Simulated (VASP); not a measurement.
## A single sheet of CrSBr: relaxation and electronic structure

Aim: model a single sheet of CrSBr by a slab and find how far its highest filled level lies below the vacuum.

Program: VASP 6.6.1. Level of theory: LDA, spin-polarised from a ferromagnetic start; plane waves and PAW (Br, Cr, S). Results are calculated unless marked as measured.

This is a report of a sequence of runs, with most program output left out.

## (1) Set-up

The cell holds 6 atoms: 2 Br, 2 Cr and 2 S. Cell: a = 3.540 Å, b = 4.755 Å, c = 20.608 Å, α = 90.0°, β = 90.0°, γ = 90.0°. It derives from CrSBr. 1 sheet cut from a layered arrangement of the crystal. Vacuum lies along c.

## (2) Surface relaxation

All atoms relax at the fixed cell.

INCAR reads:

```
SYSTEM = CrSBr
PREC = Normal
ENCUT = 300
EDIFF = 1E-05
NELM = 120
ISMEAR = 0
SIGMA = 0.05
LREAL = .FALSE.
ALGO = Fast
GGA = CA
NBANDS = 28
ISPIN = 2
MAGMOM = 0 0 3 3 0 0
LMAXMIX = 4
LORBIT = 11
LWAVE = .FALSE.
LCHARG = .FALSE.
KPAR = 2
IBRION = 2
NSW = 40
ISIF = 2
EDIFFG = -0.03
POTIM = 0.4
MAXMIX = 40
IDIPOL = 3
LDIPOL = .TRUE.
DIPOL = 0.5 0.5 0.5
```

POSCAR reads:

```
CrSBr
1.0
    3.5404561400      0.0000000000      0.0000000000
    0.0000000000      4.7554718500      0.0000000000
    0.0000000000      0.0000000000     20.6079277397
Br Cr S
2 2 2
Direct
    0.5000000000      0.5000000000      0.6360623880
    0.0000000000      0.0000000000      0.3639376120
    0.0000000000      0.5000000000      0.5493903630
    0.5000000000      0.0000000000      0.4506096370
    0.0000000000      0.0000000000      0.5287155500
    0.5000000000      0.5000000000      0.4712844500
```

KPOINTS reads:

```
Automatic mesh
0
Gamma
7 5 1
0 0 0
```

PAW data sets: Br, Cr and S (LDA family, release 64).

Started as:

```bash
$ mpirun -np 2 vasp_std
```

The job ended after 64 s (2 MPI ranks of Intel Xeon 6975P-C (Granite Rapids), shared host; peak memory 0.45 GiB).

The magnetic state follows from one typed start and may not be the lowest. The gap is read on the k-mesh alone, so it is an upper bound where the band edges lie off the mesh. The data set Cr keeps the semicore shell frozen, which is cheaper and a little less accurate. The run keeps the 8 symmetry operations of its start, so it cannot find a distortion of lower symmetry.

The steps of the relaxation:

```
step  energy less that of the first step (eV)  largest force (eV/Å)
   1                                   0.0000                0.5469
   2                                  -0.0380                0.4188
   3                                  -0.0703                0.1562
   4                                  -0.0705                0.1588
   5                                  -0.0744                0.1081
   6                                  -0.0778                0.1937
   7                                  -0.0806                0.0897
   8                                  -0.0815                0.0327
   9                                  -0.0815                0.0202
```

The atoms that moved most (Å):

```
atom     dx     dy      dz  length
 Br1  0.000  0.000  -0.105   0.105
 Br2  0.000  0.000   0.105   0.105
 Cr4  0.000  0.000   0.045   0.045
 Cr3  0.000  0.000  -0.045   0.045
  S5  0.000  0.000  -0.029   0.029
  S6  0.000  0.000   0.029   0.029
```

The relaxed structure:

```cif
data_structure
_symmetry_space_group_name_H-M 'P 1'
_symmetry_Int_Tables_number 1
_cell_length_a 3.5405
_cell_length_b 4.7555
_cell_length_c 20.6079
_cell_angle_alpha 90.000
_cell_angle_beta 90.000
_cell_angle_gamma 90.000
_cell_volume 346.97
loop_
_atom_site_label
_atom_site_type_symbol
_atom_site_fract_x
_atom_site_fract_y
_atom_site_fract_z
_atom_site_occupancy
Br1 Br 0.50000 0.50000 0.63097 1
Br2 Br 0.00000 0.00000 0.36903 1
Cr3 Cr 0.00000 0.50000 0.54722 1
Cr4 Cr 0.50000 0.00000 0.45278 1
S5 S 0.00000 0.00000 0.52732 1
S6 S 0.50000 0.50000 0.47268 1
```

This step gave:

```yaml
electronic_cycles: 80
electrons: 38
free_energy_toten: -38.27 eV
fermi_energy: -2.330 eV
moment_of_the_cell_from_the_last_line_of_the_log: 6.000 μB
metallic: no
dipole_moment: 0, 0, 0 e·Å
gap_on_the_k_mesh: 0.2257 eV
least_direct_gap_on_the_k_mesh: 0.2267 eV
```

Spin moment in the PAW sphere by atom:

```
atom  spin moment in the PAW sphere (μB)
 Br1                                0.03
 Br2                                0.03
 Cr3                                2.88
 Cr4                                2.88
  S5                               -0.09
  S6                               -0.09
```

The run ended after 9 ionic steps, 0.082 eV below its first step, once the forces on the free atoms met EDIFFG = -0.03.

## (3) Potential and states of the slab

A static run writes the electrostatic potential without exchange and correlation (LVHAR), which is flat in the vacuum and gives the level to count from. The dipole correction cancels the field that unlike faces would set up across the vacuum.

INCAR reads:

```
SYSTEM = CrSBr
PREC = Normal
ENCUT = 300
EDIFF = 1E-06
NELM = 120
ISMEAR = 0
SIGMA = 0.05
LREAL = .FALSE.
ALGO = Fast
GGA = CA
NBANDS = 38
ISPIN = 2
MAGMOM = 0 0 3 3 0 0
LMAXMIX = 4
LORBIT = 11
LWAVE = .TRUE.
LCHARG = .TRUE.
IDIPOL = 3
LDIPOL = .TRUE.
DIPOL = 0.5 0.5 0.5
LVHAR = .TRUE.
LVACPOTAV = .TRUE.
LELF = .TRUE.
NEDOS = 1500
```

POSCAR reads:

```
CrSBr
1.0
    3.5404561400      0.0000000000      0.0000000000
    0.0000000000      4.7554718500      0.0000000000
    0.0000000000      0.0000000000     20.6079277397
Br Cr S
2 2 2
Direct
    0.5000000000      0.5000000000      0.6309741430
    0.0000000000      0.0000000000      0.3690258570
    0.0000000000      0.5000000000      0.5472152263
    0.5000000000      0.0000000000      0.4527847737
    0.0000000000      0.0000000000      0.5273183100
    0.5000000000      0.5000000000      0.4726816900
```

KPOINTS is that of step 2.

KPOINTS_OPT reads:

```
Line mode
14
Line-mode
Reciprocal
  0.00000000   0.00000000   0.00000000 GAMMA
  0.50000000   0.00000000   0.00000000 X

  0.50000000   0.00000000   0.00000000 X
  0.50000000   0.50000000   0.00000000 S

  0.50000000   0.50000000   0.00000000 S
  0.00000000   0.50000000   0.00000000 Y

  0.00000000   0.50000000   0.00000000 Y
  0.00000000   0.00000000   0.00000000 GAMMA

  0.00000000   0.00000000   0.00000000 GAMMA
  0.50000000   0.50000000   0.00000000 S
```

Started as:

```bash
$ mpirun -np 2 vasp_std
```

Run time: 87 s. Hardware: 2 MPI ranks; peak memory 0.45 GiB.

With spin, VASP writes an ELF for each channel.

This step gave:

* electronic cycles: 26
* Fermi energy: -2.332 eV
* moment of the cell, from the last line of the log: 6 μB
* least gap on mesh and path: 0.2159 eV
* least direct gap on mesh and path: 0.2275 eV
* vacuum levels: 3.371, 3.371 eV
* ionisation potentials of the upper and lower face: 5.810, 5.810 eV
* electron affinities of the upper and lower face: 5.594, 5.594 eV

Spin up. Electronic bands along the path, in eV, zero at the valence-band top; v1 is the highest filled band, c1 the lowest empty one:

```csv
point,v4,v3,v2,v1,c1,c2,c3,c4
Γ,-0.99,-0.96,-0.40,0.00,0.23,0.39,1.87,1.94
0.54 of the way,-0.65,-0.51,-0.34,-0.31,0.25,0.32,1.18,1.33
X,-0.88,-0.88,-0.42,-0.42,0.25,0.25,1.71,1.71
0.54 of the way,-0.85,-0.85,-0.55,-0.55,1.49,1.49,1.81,1.81
S,-0.84,-0.84,-0.49,-0.49,1.84,1.84,2.32,2.32
0.46 of the way,-0.54,-0.54,-0.42,-0.42,1.48,1.48,2.42,2.42
Y,-0.63,-0.63,-0.39,-0.39,2.11,2.11,2.23,2.23
0.54 of the way,-0.75,-0.72,-0.60,-0.59,1.09,1.86,1.94,2.04
Γ,-0.99,-0.96,-0.40,0.00,0.23,0.39,1.87,1.94
0.54 of the way,-0.76,-0.55,-0.48,-0.47,1.19,1.46,1.47,1.97
S,-0.84,-0.84,-0.49,-0.49,1.84,1.84,2.32,2.32
```

Of the projections kept (Br, Cr, S), the largest for each band there; the rest of the weight can lie on other orbitals:

```csv
point,v4,v3,v2,v1,c1,c2,c3,c4
Γ,Cr 1.00,Cr 0.74,Cr 0.62,Cr 0.72,Cr 0.89,Cr 0.78,Cr 0.61,Cr 0.58
X,Cr 0.99,Cr 0.99,Cr 0.73,Cr 0.73,Cr 0.87,Cr 0.87,Cr 0.69,Cr 0.69
S,Cr 0.99,Cr 0.99,Cr 0.87,Cr 0.87,Cr 0.69,Cr 0.69,Cr 0.63,Cr 0.63
Y,Cr 0.81,Cr 0.81,Cr 0.86,Cr 0.86,Cr 0.61,Cr 0.61,Cr 0.66,Cr 0.66
Γ,Cr 1.00,Cr 0.74,Cr 0.62,Cr 0.72,Cr 0.89,Cr 0.78,Cr 0.61,Cr 0.58
S,Cr 0.99,Cr 0.99,Cr 0.87,Cr 0.87,Cr 0.69,Cr 0.69,Cr 0.63,Cr 0.63
```

The density of states has structure finer than the step of the table below, so its rows give means over 0.5 eV, whole bins alone (the curve runs from -12.0 to 8.14 eV). Peaks (eV: height): total up -4.54: 5.81, -0.97: 8.20, -0.54: 11.9, 1.65: 5.36; total down -3.09: 6.64, 1.72: 13.7, 2.74: 5.42, 7.04: 5.94; Br s up 4.93: 0.0585, 5.22: 0.0633, 5.66: 0.124, 7.12: 0.0762; Br p up -4.54: 1.59, -4.18: 1.54, -3.16: 1.53, -2.36: 1.61; Br p down -3.81: 1.47, -3.09: 2.19, -2.79: 2.17, -2.14: 1.87.

Means over bins of 0.073 eV. Density of states against energy, zero at the valence-band top; means over each step; 7 of 14 lines; values in states/eV/cell:

| energy (eV) | total up | total down | Br s up | Br p up | Br p down | Cr s up | Cr s down |
| --- | --- | --- | --- | --- | --- | --- | --- |
| -7.0 | 0 | 0 | 0 | 0 | 0 | 0 | 0 |
| -6.5 | 0.144 | 0 | 4.3e-5 | 0.00713 | 0 | 0.0230 | 0 |
| -6.0 | 1.24 | 0.304 | 0.00695 | 0.0591 | 0.0176 | 0.154 | 0.0464 |
| -5.5 | 1.23 | 1.61 | 0.00698 | 0.0846 | 0.0914 | 0.119 | 0.178 |
| -5.0 | 1.99 | 1.34 | 0.0132 | 0.271 | 0.150 | 0.0773 | 0.103 |
| -4.5 | 3.18 | 2.51 | 0.00944 | 0.712 | 0.595 | 0.0731 | 0.0684 |
| -4.0 | 3.76 | 2.78 | 0.00889 | 0.832 | 0.801 | 0.0487 | 0.0641 |
| -3.5 | 2.61 | 2.65 | 0.0117 | 0.747 | 0.625 | 0.0241 | 0.0260 |
| -3.0 | 3.36 | 3.79 | 0.00849 | 1.00 | 1.38 | 0.0387 | 0.0272 |
| -2.5 | 3.43 | 3.55 | 0.00196 | 1.05 | 1.08 | 0.0185 | 0.0199 |
| -2.0 | 2.41 | 2.93 | 0.00206 | 0.594 | 0.992 | 0.0108 | 0.0119 |
| -1.5 | 0.915 | 2.17 | 3.1e-4 | 0.135 | 0.598 | 0.00683 | 0.00835 |
| -1.0 | 4.87 | 0.233 | 0.00235 | 0.275 | 0.0473 | 0.0417 | 1.1e-4 |
| -0.5 | 6.49 | 0.0176 | 0.00315 | 0.650 | 0.00157 | 0.0607 | 0 |
| 0.0 | 0.500 | 0 | 2.5e-4 | 0.0460 | 0 | 0.00527 | 0 |
| 0.5 | 0.530 | 0.392 | 6.0e-4 | 0.0188 | 0.00700 | 0.01000 | 0.00667 |
| 1.0 | 1.10 | 3.57 | 0.00253 | 0.0518 | 0.109 | 0.00158 | 0.0363 |
| 1.5 | 3.50 | 6.52 | 0.0238 | 0.285 | 0.190 | 0.00156 | 0.0548 |
| 2.0 | 1.94 | 2.26 | 0.00556 | 0.154 | 0.0724 | 0.00359 | 0.0252 |
| 2.5 | 0.637 | 1.83 | 0.00155 | 0.0211 | 0.0621 | 0.00399 | 7.1e-4 |
| 3.0 | 0 | 3.53 | 0 | 0 | 0.174 | 0 | 0.00196 |
| 3.5 | 0 | 1.73 | 0 | 0 | 0.0620 | 0 | 0.00810 |
| 4.0 | 0 | 0.0864 | 0 | 0 | 0.00193 | 0 | 2.9e-4 |
| 4.5 | 0.0697 | 0.0529 | 0.00433 | 2.5e-4 | 7.0e-5 | 0.00554 | 0.00267 |
| 5.0 | 0.803 | 0.326 | 0.0326 | 0.0114 | 0.00584 | 0.0558 | 0.00763 |
| 5.5 | 1.48 | 0.988 | 0.0422 | 0.0325 | 0.0231 | 0.122 | 0.0430 |
| 6.0 | 1.71 | 1.69 | 0.0142 | 0.0401 | 0.0315 | 0.151 | 0.105 |
| 6.5 | 2.83 | 2.36 | 0.0316 | 0.0888 | 0.0641 | 0.224 | 0.106 |
| 7.0 | 3.63 | 3.37 | 0.0411 | 0.119 | 0.0853 | 0.184 | 0.200 |
| 7.5 | 3.58 | 3.70 | 0.0304 | 0.125 | 0.115 | 0.113 | 0.194 |

Zero at the Fermi level. Planar average of the electrostatic potential against height:

```csv
height (Å),planar average of the electrostatic potential (eV)
0.0,5.70
0.5,5.70
1.0,5.70
1.5,5.70
2.0,5.70
2.5,5.70
3.0,5.70
3.5,5.70
4.0,5.70
4.5,5.70
5.0,5.70
5.5,5.67
6.0,5.51
6.5,4.75
7.0,0.651
7.5,-3.63
8.0,-2.62
8.5,0.683
9.0,-3.23
9.5,-10.1
10.0,-8.77
10.5,-7.82
11.0,-10.7
11.5,-4.83
12.0,0.328
12.5,-1.73
13.0,-3.82
13.5,-0.747
14.0,4.39
14.5,5.43
15.0,5.65
15.5,5.69
16.0,5.70
16.5,5.70
17.0,5.70
17.5,5.70
18.0,5.70
18.5,5.70
19.0,5.70
19.5,5.70
20.0,5.70
```

Density of states in the PAW spheres, an atom over height of the layer and energy from the Fermi level.

Ten even steps from '_' (0.00 states/eV) to '@' (2.67 states/eV), each cell a mean:
```
____________
__..____..__
__--____--__
..@@____@@..
__**____**__
............
::........::
--::::::::--
==::....::==
==--....--==
::::....::::
::--....--::
----::::----
::::....::::
__........__
__........__
__........__
____________
____________
____________
____________
____________
```
Columns: height of the layer (Å) from 7.6 to 13 (not evenly spaced); rows upwards: energy from the Fermi level (eV) from -7.9 to 0.5.

Spin down. The electronic bands at the labelled points (eV, zero at the valence-band top; v1 is the highest filled band, c1 the lowest empty one):

```
          point     v4     v3     v2     v1    c1    c2    c3    c4
              Γ  -2.30  -1.61  -0.90  -0.78  0.64  0.77  0.86  1.57
0.54 of the way  -2.25  -2.22  -2.07  -1.57  1.10  1.29  1.41  1.50
              X  -2.25  -2.25  -2.03  -2.03  0.97  0.97  1.45  1.45
0.54 of the way  -2.41  -2.41  -1.96  -1.96  0.81  0.81  1.63  1.63
              S  -2.72  -2.72  -2.04  -2.04  1.22  1.22  1.64  1.64
0.46 of the way  -2.36  -2.36  -1.90  -1.90  1.28  1.28  1.62  1.62
              Y  -1.99  -1.99  -1.45  -1.45  0.80  0.80  1.55  1.55
0.54 of the way  -2.25  -1.78  -1.38  -1.34  0.87  0.93  1.11  1.44
              Γ  -2.30  -1.61  -0.90  -0.78  0.64  0.77  0.86  1.57
0.54 of the way  -2.42  -2.42  -1.78  -1.51  1.00  1.03  1.55  1.58
              S  -2.72  -2.72  -2.04  -2.04  1.22  1.22  1.64  1.64
```

Of the projections kept (Br, Cr, S), the largest for each band there; the rest of the weight can lie on other orbitals:

| point | v4 | v3 | v2 | v1 | c1 | c2 | c3 | c4 |
| --- | --- | --- | --- | --- | --- | --- | --- | --- |
| Γ | Br 0.73 | Br 0.54 | S 0.51 | S 0.75 | Cr 1.00 | Cr 0.91 | Cr 0.98 | Cr 1.00 |
| X | S 0.61 | S 0.61 | Br 0.83 | Br 0.83 | Cr 0.89 | Cr 0.89 | Cr 0.97 | Cr 0.97 |
| S | Cr 0.35 | Cr 0.35 | Br 0.70 | Br 0.70 | Cr 0.96 | Cr 0.96 | Cr 0.97 | Cr 0.97 |
| Y | Br 0.60 | Br 0.60 | Br 0.53 | Br 0.53 | Cr 0.94 | Cr 0.94 | Cr 0.95 | Cr 0.95 |
| Γ | Br 0.73 | Br 0.54 | S 0.51 | S 0.75 | Cr 1.00 | Cr 0.91 | Cr 0.98 | Cr 1.00 |
| S | Cr 0.35 | Cr 0.35 | Br 0.70 | Br 0.70 | Cr 0.96 | Cr 0.96 | Cr 0.97 | Cr 0.97 |

Spin density in the ca plane at fractional y = 0.000, with atoms of Br and Cr and S within 0.2 Å of it.

Ten even steps from '0' (0.0 e/Å³) to '9' (2.5 e/Å³), each cell a mean:
```
00000000000000000000000000000000000000000000
00000000000000000000000000000000000000000000
00000000000000000000000021000000000000000000
00000000000000000000001376200000000000000000
00000000000000000000001598300000000000000000
00000000000000000000000153100000000000000000
00000000000000000000000010000000000000000000
00000000000000000000000000000000000000000000
00000000000000000000000000000000000000000000
```
Columns run along c (16.0 Å, from fractional 0.02 to 0.80 of the cell), rows up along a (3.5 Å). Atoms in or near the plane, at fractional coordinates: Br at (0.37, 0.00), Cr at (0.45, 0.50), S at (0.53, 0.00).

ELF of down spins in the ca plane at fractional y = 0.000, with atoms of Br and Cr and S within 0.2 Å of it. It is the smooth field of the valence electrons, not physical close to the nuclei.

Ten even steps from '0' (0.00 × 1e-1) to '9' (8.99 × 1e-1), each cell a mean:
```
00053689977896259966898300000000000000000000
00012579999985138999985100000000000000000000
02000246788863016888752000000000000000000000
00000001234321001233210000000000000000000000
00000000011100000011100000000000000000000000
00000124567653015676531000000000000000000000
00001368999984028999874100000000000000000000
00033689988995149988997300000000000000000000
00063699965886259844898410000000000000000000
```
Columns run along c (16.0 Å, from fractional 0.20 to 0.98 of the cell), rows up along a (3.5 Å). Atoms in or near the plane, at fractional coordinates: Br at (0.37, 0.00), Cr at (0.45, 0.50), S at (0.53, 0.00).

ELF of up spins in the ca plane at fractional y = 0.000, with atoms of Br and Cr and S within 0.2 Å of it. It is the smooth field of the valence electrons, not physical close to the nuclei.

Ten even steps from '0' (0.00) to '9' (0.88), each cell a mean:
```
00032689977885138976997300000000000000000000
00202478999973226998875100000000000000000000
00000236777630112577641000000000000000000000
00000001223210000233100000000000000000000000
00000000011210000221000000000000000000000000
00000123566410001355420000000000000000000000
00001358899852125898863000000000000000000000
00012589988984138988997200000000000000000000
00063689965885148844898400000000000000000000
```
Columns run along c (16.0 Å, from fractional 0.20 to 0.98 of the cell), rows up along a (3.5 Å). Atoms in or near the plane, at fractional coordinates: Br at (0.37, 0.00), Cr at (0.45, 0.50), S at (0.53, 0.00).

The map of layer states is cut here 0.5 eV above the Fermi level, so it leaves out the states above that.

The vacuum level lies 5.81 eV above the highest filled level at the upper face; both faces agree, as the slab has next to no dipole.

The program found no field-free point at its default tolerance, but its printed level agrees with the flat part of the planar average.

## (4) Tunnelling image, filled states within 1 eV

A partial density over this window, at constant height above the top atom, is the Tersoff-Hamann picture of a tunnelling image.

INCAR reads:

```
SYSTEM = CrSBr
PREC = Normal
ENCUT = 300
EDIFF = 1E-05
NELM = 120
ISMEAR = 0
SIGMA = 0.05
LREAL = .FALSE.
ALGO = Fast
GGA = CA
NBANDS = 38
ISPIN = 2
MAGMOM = 0 0 3 3 0 0
LMAXMIX = 4
LWAVE = .FALSE.
LCHARG = .FALSE.
ISTART = 1
LPARD = .TRUE.
NBMOD = -2
EINT = -3.439 -2.419
LSEPB = .FALSE.
LSEPK = .FALSE.
```

POSCAR is that of step 3.

KPOINTS is that of step 3.

The run starts from files that an earlier step left in the folder.

Started as:

```bash
$ mpirun -np 2 vasp_std
```

Elapsed: 1.6 s, on 2 MPI ranks.

(Continued in part 2 of 2.)

[Lines on the potential files, build, host, timing and source positions are cut from VASP's logs without a mark.]

[Logs are printed without paths, hosts, clocks, repeated set-up lines and the standing remarks that a program may print on its own settings, such as how far it seeks lower states.]

[Hosts, paths, dates, database ids (printed as entryN), source tags and the programs' standing remarks are cut or masked in the printed files.]

[Runs that stopped without an error message from VASP are left out.]

[In band tables of VASP the shares of atoms and orbitals are scaled to a sum of 1 inside the atoms' spheres.]
